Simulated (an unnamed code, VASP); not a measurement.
## Be3N2 (Ia-3): VASP beside the unnamed code

Wanted: the spread between two codes on one cell, functional and k mesh. Of the first pair: The structure shown is the start of the unnamed-code relaxation below; VASP solves that cell, so the two are compared at the walk's first step.

Method: plane waves, with VASP 6.6.1 beside it; r2SCAN, in the unnamed code.

### 1. The starting structure

Symmetry: Ia-3, No. 206, cubic system. Conventional cell: a = 8.128 Å, b = 8.128 Å, c = 8.128 Å, α = 90.00°, β = 90.00°, γ = 90.00°. Be has 4 N at 1.70 to 1.78 Å nearest. Nearest to N lie 6 Be at 1.70 to 1.78 Å. Nearest to N lie 6 Be at 1.75 Å. Farther neighbours and most contacts between anions are not listed.

As a file:

```xyz
40
Lattice="-4.0638 4.0638 4.0638 4.0638 -4.0638 4.0638 4.0638 4.0638 -4.0638" Properties=species:S:1:pos:R:3 pbc="T T T"
Be    3.2155    1.0997    2.9998
Be    5.1277    0.8483    1.0997
Be    2.9641    2.9998    4.9120
Be    2.9998    4.9120    2.9641
Be    2.9641    5.1277   -0.8483
Be    2.9998    3.2155    1.0997
Be    1.0997    2.9998    3.2155
Be    1.0997    5.1277    0.8483
Be    5.1277   -0.8483    2.9641
Be    4.9120    2.9641    2.9998
Be   -0.8483    2.9641    5.1277
Be    0.8483    1.0997    5.1277
Be    0.8483    2.9641    1.0640
Be   -1.0640    3.2155    2.9641
Be    1.0997    1.0640   -0.8483
Be    1.0640   -0.8483    1.0997
Be    1.0997   -1.0640    4.9120
Be    1.0640    0.8483    2.9641
Be    2.9641    1.0640    0.8483
Be    2.9641   -1.0640    3.2155
Be   -1.0640    4.9120    1.0997
Be   -0.8483    1.0997    1.0640
Be    4.9120    1.0997   -1.0640
Be    3.2155    2.9641   -1.0640
N     6.0956    1.8592    0.0000
N     0.0000    6.0956    1.8592
N     2.2045    0.0000    2.0319
N     0.0000    2.0319    2.2045
N     1.8592    0.0000    6.0956
N     2.0319    2.2045    0.0000
N    -2.0319    2.2045    4.0638
N     4.0638   -2.0319    2.2045
N     1.8592    4.0638    2.0319
N     4.0638    2.0319    1.8592
N     2.2045    4.0638   -2.0319
N     2.0319    1.8592    4.0638
N     4.0638    0.0000    4.0638
N     0.0000    4.0638    4.0638
N     4.0638    4.0638    4.0638
N     4.0638    4.0638    0.0000
```

### 2. The unnamed code: relaxation, r2SCAN

The unnamed code runs on its default PAW (the set named soft_2) files.

The two programs are compared at the cell with which this relaxation starts, whose forces are those of its first step.

The input, input.yaml:

```yaml
crystal:
  lattice:
    - [-4.0637527, 4.0637527, 4.0637527]
    - [4.0637527, -4.0637527, 4.0637527]
    - [4.0637527, 4.0637527, -4.0637527]
  atoms:
    - { symbol: Be, position: [0.50439541, 0.76471632, 0.53093266] }
    - { symbol: Be, position: [0.23967909, 0.76621634, 0.73528368] }
    - { symbol: Be, position: [0.97346275, 0.96906734, 0.73378366] }
    - { symbol: Be, position: [0.96906734, 0.73378366, 0.97346275] }
    - { symbol: Be, position: [0.52653725, 0.26032091, 0.99560459] }
    - { symbol: Be, position: [0.53093266, 0.50439541, 0.76471632] }
    - { symbol: Be, position: [0.76471632, 0.53093266, 0.50439541] }
    - { symbol: Be, position: [0.73528368, 0.23967909, 0.76621634] }
    - { symbol: Be, position: [0.26032091, 0.99560459, 0.52653725] }
    - { symbol: Be, position: [0.73378366, 0.97346275, 0.96906734] }
    - { symbol: Be, position: [0.99560459, 0.52653725, 0.26032091] }
    - { symbol: Be, position: [0.76621634, 0.73528368, 0.23967909] }
    - { symbol: Be, position: [0.49560459, 0.23528368, 0.46906734] }
    - { symbol: Be, position: [0.76032091, 0.23378366, 0.26471632] }
    - { symbol: Be, position: [0.02653725, 0.03093266, 0.26621634] }
    - { symbol: Be, position: [0.03093266, 0.26621634, 0.02653725] }
    - { symbol: Be, position: [0.47346275, 0.73967909, 0.00439541] }
    - { symbol: Be, position: [0.46906734, 0.49560459, 0.23528368] }
    - { symbol: Be, position: [0.23528368, 0.46906734, 0.49560459] }
    - { symbol: Be, position: [0.26471632, 0.76032091, 0.23378366] }
    - { symbol: Be, position: [0.73967909, 0.00439541, 0.47346275] }
    - { symbol: Be, position: [0.26621634, 0.02653725, 0.03093266] }
    - { symbol: Be, position: [0.00439541, 0.47346275, 0.73967909] }
    - { symbol: Be, position: [0.23378366, 0.26471632, 0.76032091] }
    - { symbol: "N", position: [0.22875652, 0.75, 0.97875652] }
    - { symbol: "N", position: [0.97875652, 0.22875652, 0.75] }
    - { symbol: "N", position: [0.25, 0.52124348, 0.27124348] }
    - { symbol: "N", position: [0.52124348, 0.27124348, 0.25] }
    - { symbol: "N", position: [0.75, 0.97875652, 0.22875652] }
    - { symbol: "N", position: [0.27124348, 0.25, 0.52124348] }
    - { symbol: "N", position: [0.77124348, 0.25, 0.02124348] }
    - { symbol: "N", position: [0.02124348, 0.77124348, 0.25] }
    - { symbol: "N", position: [0.75, 0.47875652, 0.72875652] }
    - { symbol: "N", position: [0.47875652, 0.72875652, 0.75] }
    - { symbol: "N", position: [0.25, 0.02124348, 0.77124348] }
    - { symbol: "N", position: [0.72875652, 0.75, 0.47875652] }
    - { symbol: "N", position: [0.5, 0.0, 0.5] }
    - { symbol: "N", position: [0.0, 0.5, 0.5] }
    - { symbol: "N", position: [0.0, 0.0, 0.0] }
    - { symbol: "N", position: [0.5, 0.5, 0.0] }
basis:
  ecutwfc: 500
  xc_grid: 2
hamiltonian:
  xc: r2scan
kpoints:
  mp_grid: { grid: [5, 5, 5] }
scf:
  occupations: { method: fermi_dirac, width: 0.01 }
  max_iter: 150
output:
  forces: true
  stress: true
relax:
  f_tol: 0.01
  max_steps: 60
  cell: {}
checkpoint:
  write: "../r2scan.run"
  compress: false
  write_wavefunctions: false
  write_every: 100000
```

Started as:

```console
> dft run input.yaml --threads 4 --pin off --max-ram 6594MiB --backend cpu --events-out ev --progress --plain --runs-dir out
```

Numbers of over 12 decimals in the logs are rounded to 6 here.

Output:

```text
Engine: dft, x86_64-unknown-linux-gnu
Pseudopotentials: kind: paw
Pseudopotential: Be, paw, valence charge 2, recommended cutoff 500 eV (meta_gga), Be.paw
Pseudopotential: N, paw, valence charge 5, recommended cutoff 500 eV (meta_gga), N.paw
Functional definition: r2SCAN
  parameter k0 = 0.174
  parameter k1 = 0.065
  parameter a1 = 4.9479
  exchange = r2scan_x(k0 = k0, k1 = k1, a1 = a1)
  correlation = r2scan_c
Crystal: 40 atoms, lattice volume = 268.437 Å³
Basis set: ecut = 500 eV, 6819 PW (Γ), exchange–correlation on 108×108×108 points (8 copies of the dense FFT grid, shifted against one another)
Bands: 104, of which v1, the nominal top of the filled ones, is band 64 counted from 1 (63 counted from 0)
Symmetry: 24 space group operations
Space group: Ia-3 (ITA 206), of the structure as read, at distance tolerance 6.5e-5 Å
k-points: 11 of 125
Non-local potential: Be, projectors of the file, l = 0: 2, l = 1: 2, l = 2: 1
Non-local potential: N, projectors of the file, l = 0: 2, l = 1: 2, l = 2: 1
PAW form: soft (Blöchl's): semilocal exchange-correlation on the pseudo side does not see the compensation charge
PAW frozen core: Be, regenerated for the run's functional (the file was generated under x = pbe(κ = 0.804, μ = 0.219515), c = pbe(β = 0.066725))
PAW frozen core: N, regenerated for the run's functional (the file was generated under x = pbe(κ = 0.804, μ = 0.219515), c = pbe(β = 0.066725))
PAW one-centre angular grid: Be, 302 points (default); XC on 255 of its mesh's 2635 points in the sphere
PAW one-centre angular grid: N, 302 points (default); XC on 160 Gauss nodes
Initial density: superposition of atomic densities (neutral atoms: chi_scale 0, normalization atom), corrected by the library's trained network
Initial wavefunctions: pseudopotential atomic-orbital guess
Functional: x = r2scan, c = r2scan; τ floored in thin density (d = 2e-4 eV/Å³)
SCF iter   1: F=—  HF=-8443.336113 eV  |F-HF|=—  |Δ(HF+E_count)|=         —  Δρ=9.26e-3  dr2=2.30e-1  dr2_τ=3.44e0  ethr=1.77e-3  ⟨swp⟩=8.3  Hψ=6689  notcnv=0  defer=267
preconditioner: auto → Resta (q_TF=auto, 2.411 Å⁻¹)  ε∞=3.4  [insulator: Δε(μ)=3.917 eV  Ē_g=16.584 eV  σ=0.010 eV  W_gap=1.00  n_scr=54 (ndim 8)  ℏωp=25.6 eV  f_vac=0.000  D(μ)=0.00/eV (n_scr^D=0)  ε∞_Penn≈3.4]
SCF iter   2: F=—  HF=-8445.817888 eV  |F-HF|=—  |Δ(HF+E_count)|=    2.48e0  Δρ=6.55e-3  dr2=8.80e-2  dr2_τ=2.38e-3  ethr=1.79e-4  ⟨swp⟩=3.1  Hψ=2153  notcnv=0  defer=376
SCF iter   3: F=—  HF=-8445.818920 eV  |F-HF|=—  |Δ(HF+E_count)|=   1.03e-3  Δρ=1.55e-3  dr2=5.72e-3  dr2_τ=9.05e-4  ethr=6.88e-5  ⟨swp⟩=2.1  Hψ=1485  notcnv=0  defer=46
automatic band count: iteration 3 solves 74 bands in place of 104: the levels show a gap, and the empty bands left out lie too high to hold charge; the band table lists the bands solved (type scf.n_extra_bands for more)
SCF iter   4: F=—  HF=-8445.819206 eV  |F-HF|=—  |Δ(HF+E_count)|=   2.85e-4  Δρ=5.15e-4  dr2=6.26e-4  dr2_τ=1.40e-4  ethr=4.47e-6  ⟨swp⟩=2.0  Hψ=1532  notcnv=0  defer=46
SCF iter   5: F=—  HF=-8445.819108 eV  |F-HF|=—  |Δ(HF+E_count)|=   9.78e-5  Δρ=1.96e-4  dr2=1.01e-4  dr2_τ=2.98e-6  ethr=4.89e-7  ⟨swp⟩=2.0  Hψ=1384  notcnv=0  defer=46
SCF iter   6: F=—  HF=-8445.819111 eV  |F-HF|=—  |Δ(HF+E_count)|=   3.28e-6  Δρ=2.65e-5  dr2=1.21e-6  dr2_τ=2.32e-7  ethr=7.90e-8  ⟨swp⟩=2.0  Hψ=1441  notcnv=0  defer=46
SCF iter   7: F=—  HF=-8445.819023 eV  |F-HF|=—  |Δ(HF+E_count)|=   8.82e-5  Δρ=4.66e-6  dr2=6.11e-8  dr2_τ=2.15e-9  ethr=7.81e-11  ⟨swp⟩=3.0  Hψ=3546  notcnv=0
SCF iter   8: F=-8445.819023 eV  HF=-8445.819023 eV  |F-HF|=7.28e-12  |Δ(HF+E_count)|=   1.65e-8  Δρ=5.10e-7  dr2=6.68e-10  dr2_τ=3.88e-11  ethr=4.77e-11  ⟨swp⟩=2.0  Hψ=2517  notcnv=0
SCF 1 converged in 8 iterations: F = -8445.819023 eV  dr2 = 6.68e-10
  greatest PAW one-centre occupation: 0.788 electrons in one spin orbital (limit 2), on the N atom at site 35 (counted from 0), in its partial waves of l = 0
relax step   1: F+E_penalty+E_count = -8445.81902304 eV  Δ(F+E_penalty+E_count) = +0.000e0 eV  max|allowed force component| = 4.467e-2 eV/Å  Δτ_max = 0.0000 Å  P = -1.028 GPa  Ω = 268.437 Å³  (8 SCF iters, dr2 threshold 1.00e-7 eV, accepted)
Crystal: 40 atoms, lattice volume = 267.775 Å³
Initial density: handed on by an earlier stage of this run
Initial wavefunctions: those handed on with the density
iter 1 solved again at ethr=4.23e-7 eV; its pass at ethr=3.10e-3 eV (dr2=5.41e-4 eV) is discarded
SCF iter   1: F=—  HF=-8445.824974 eV  |F-HF|=—  |Δ(HF+E_count)|=         —  Δρ=5.01e-4  dr2=6.80e-4  dr2_τ=7.47e-4  ethr=4.23e-7  ⟨swp⟩=3.9  Hψ=3614  notcnv=0
automatic band count: iteration 1 solves 74 bands in place of 104: the levels show a gap, and the empty bands left out lie too high to hold charge; the band table lists the bands solved (type scf.n_extra_bands for more)
[...]
iter 1 solved again at ethr=3.34e-8 eV; its pass at ethr=3.10e-3 eV (dr2=4.28e-5 eV) is discarded
SCF iter   1: F=—  HF=-8445.829140 eV  |F-HF|=—  |Δ(HF+E_count)|=         —  Δρ=8.70e-6  dr2=1.90e-8  dr2_τ=5.29e-8  ethr=3.34e-8  ⟨swp⟩=10.9  Hψ=11720  notcnv=0  defer=27
[...]
SCF converged after 3 iterations
Free energy (F): -8445.829044 eV
Harris-Foulkes:  -8445.829044 eV  (|F-HF|=6.18e-11)
Internal energy: -8445.829044 eV  (E = F + TS)
E sigma→0 (E₀):  -8445.829044 eV
Fermi energy:    9.862543 eV
--- Per-component energies (eV) ---
  E_band       = 181.072529
  E_kinetic    = 2687.870975
  E_local      = -3290.416596  (includes V_loc(G=0)·N_el)
  E_nonlocal   = 819.847034
  E_hartree    = 1074.767829
  E_xc         = -1441.929990
  E_vxc        = -1936.927680  (∫ρ·V_xc dr)
  E_paw        = -3529.775441  (= ΣΔE_a)
  E_vpaw       = -353.552422  (= ΣTr[D̂ρ^β])
  E_aug_tail   = 0.000335  (compensation charges beyond the density's cutoff)
  E_vtau       = 104.715604  (kinetic-family band-sum trace: ∫τ·v_τ [+ j·A + Jᵃ·Aᵃ] dr)
  E_ewald      = -4765.431506
  E_core_change = -0.761682  (= ΣΔE_core)
  E_smearing   = -0.000000  (= −TS)
  E_closure    = 0.000000  (closes the sum)
  Σ components = -8445.829044   (vs F -8445.829044, Δ=0.00e0)
--- Forces (eV/Å), atoms counted from 1 ---
  atom   1  Be     0.00272190     0.00023219     0.00010943
  atom   2  Be    -0.00010943    -0.00272190     0.00023219
  atom   3  Be    -0.00023219     0.00010943    -0.00272190
  atom   4  Be     0.00010943    -0.00272190    -0.00023219
  atom   5  Be    -0.00023219    -0.00010943     0.00272190
  atom   6  Be     0.00010943     0.00272190     0.00023219
  atom   7  Be     0.00023219     0.00010943     0.00272190
  atom   8  Be     0.00023219    -0.00010943    -0.00272190
  atom   9  Be    -0.00010943     0.00272190    -0.00023219
  atom  10  Be    -0.00272190    -0.00023219     0.00010943
  atom  11  Be     0.00272190    -0.00023219    -0.00010943
  atom  12  Be    -0.00272190     0.00023219    -0.00010943
  atom  13  Be    -0.00272190    -0.00023219    -0.00010943
  atom  14  Be     0.00010943     0.00272190    -0.00023219
  atom  15  Be     0.00023219    -0.00010943     0.00272190
  atom  16  Be    -0.00010943     0.00272190     0.00023219
  atom  17  Be     0.00023219     0.00010943    -0.00272190
  atom  18  Be    -0.00010943    -0.00272190    -0.00023219
  atom  19  Be    -0.00023219    -0.00010943    -0.00272190
  atom  20  Be    -0.00023219     0.00010943     0.00272190
  atom  21  Be     0.00010943    -0.00272190     0.00023219
  atom  22  Be     0.00272190     0.00023219    -0.00010943
  atom  23  Be    -0.00272190     0.00023219     0.00010943
  atom  24  Be     0.00272190    -0.00023219     0.00010943
[...]
atom  33  N     -0.00170025     0.00000000     0.00000000
  atom  34  N      0.00000000     0.00000000    -0.00170025
  atom  35  N      0.00170025     0.00000000     0.00000000
  atom  36  N      0.00000000    -0.00170025     0.00000000
  atom  37  N      0.00000000    -0.00000000    -0.00000000
  atom  38  N      0.00000000    -0.00000000    -0.00000000
  atom  39  N      0.00000000    -0.00000000     0.00000000
  atom  40  N      0.00000000    -0.00000000     0.00000000
  max |Σ_I F_I| component: 4.55e-18 eV/Å
--- Stress (GPa, compression-positive) ---
        0.001228      -0.000000       0.000000
       -0.000000       0.001228       0.000000
        0.000000       0.000000       0.001228
  P = ⅓ Tr σ = 0.0012 GPa (0.012 kbar)
--- Relaxed structure (4 steps of the walk, 4 accepted, 1 SCFs on fresh bases) ---
  F+E_penalty+E_count = -8445.82904350 eV   max|allowed force component| = 2.722e-3 eV/Å   (the final SCF, on the basis selected at the relaxed cell)
  cell:  # Å, volume = 267.1178 Å³
    - [-4.057087, 4.057087, 4.057087]
    - [4.057087, -4.057087, 4.057087]
    - [4.057087, 4.057087, -4.057087]
  atoms:
    - { symbol: Be, position: [0.505796, 0.765402, 0.531694] }
    - { symbol: Be, position: [0.240394, 0.766292, 0.734598] }
    - { symbol: Be, position: [0.974101, 0.968306, 0.733708] }
    - { symbol: Be, position: [0.968306, 0.733708, 0.974101] }
    - { symbol: Be, position: [0.525899, 0.259606, 0.994204] }
    - { symbol: Be, position: [0.531694, 0.505796, 0.765402] }
    - { symbol: Be, position: [0.765402, 0.531694, 0.505796] }
    - { symbol: Be, position: [0.734598, 0.240394, 0.766292] }
    - { symbol: Be, position: [0.259606, 0.994204, 0.525899] }
    - { symbol: Be, position: [0.733708, 0.974101, 0.968306] }
    - { symbol: Be, position: [0.994204, 0.525899, 0.259606] }
    - { symbol: Be, position: [0.766292, 0.734598, 0.240394] }
    - { symbol: Be, position: [0.494204, 0.234598, 0.468306] }
    - { symbol: Be, position: [0.759606, 0.233708, 0.265402] }
    - { symbol: Be, position: [0.025899, 0.031694, 0.266292] }
    - { symbol: Be, position: [0.031694, 0.266292, 0.025899] }
    - { symbol: Be, position: [0.474101, 0.740394, 0.0057956] }
    - { symbol: Be, position: [0.468306, 0.494204, 0.234598] }
    - { symbol: Be, position: [0.234598, 0.468306, 0.494204] }
    - { symbol: Be, position: [0.265402, 0.759606, 0.233708] }
    - { symbol: Be, position: [0.740394, 0.0057956, 0.474101] }
    - { symbol: Be, position: [0.266292, 0.025899, 0.031694] }
    - { symbol: Be, position: [0.0057956, 0.474101, 0.740394] }
    - { symbol: Be, position: [0.233708, 0.265402, 0.759606] }
    - { symbol: N, position: [0.229006, 0.75, 0.979006] }
    - { symbol: N, position: [0.979006, 0.229006, 0.75] }
    - { symbol: N, position: [0.250000, 0.520994, 0.270994] }
    - { symbol: N, position: [0.520994, 0.270994, 0.250000] }
    - { symbol: N, position: [0.750000, 0.979006, 0.229006] }
    - { symbol: N, position: [0.270994, 0.250000, 0.520994] }
    - { symbol: N, position: [0.770994, 0.250000, 0.020994] }
    - { symbol: N, position: [0.020994, 0.770994, 0.250000] }
    - { symbol: N, position: [0.75, 0.479006, 0.729006] }
    - { symbol: N, position: [0.479006, 0.729006, 0.750000] }
    - { symbol: N, position: [0.250000, 0.020994, 0.770994] }
    - { symbol: N, position: [0.729006, 0.750000, 0.479006] }
    - { symbol: N, position: [0.500000, 0, 0.500000] }
    - { symbol: N, position: [0, 0.500000, 0.500000] }
    - { symbol: N, position: [0, 0, 0] }
    - { symbol: N, position: [0.500000, 0.500000, 0] }
```

Run time: 22 s. Hardware: 4 threads of AMD EPYC 9R14 (Zen 4), shared host; peak memory 1.5 GiB.

Reading the cycles: dr2 is the Hartree energy of the density residual (eV), the measure of convergence; HF is the Harris–Foulkes estimate of the energy, which meets the free energy F at convergence.

[end of part 1 of 2]

[Lines on the potential files, build, host, timing and source positions are cut from VASP's logs without a mark.]

[Logs are printed without paths, hosts, clocks, repeated set-up lines and the standing remarks that a program may print on its own settings, such as how far it seeks lower states.]

[Hosts, paths, dates, database ids (printed as entryN), source tags and the programs' standing remarks are cut or masked in the printed files.]

[VASP runs that did not converge can be left out without a line of their own.]
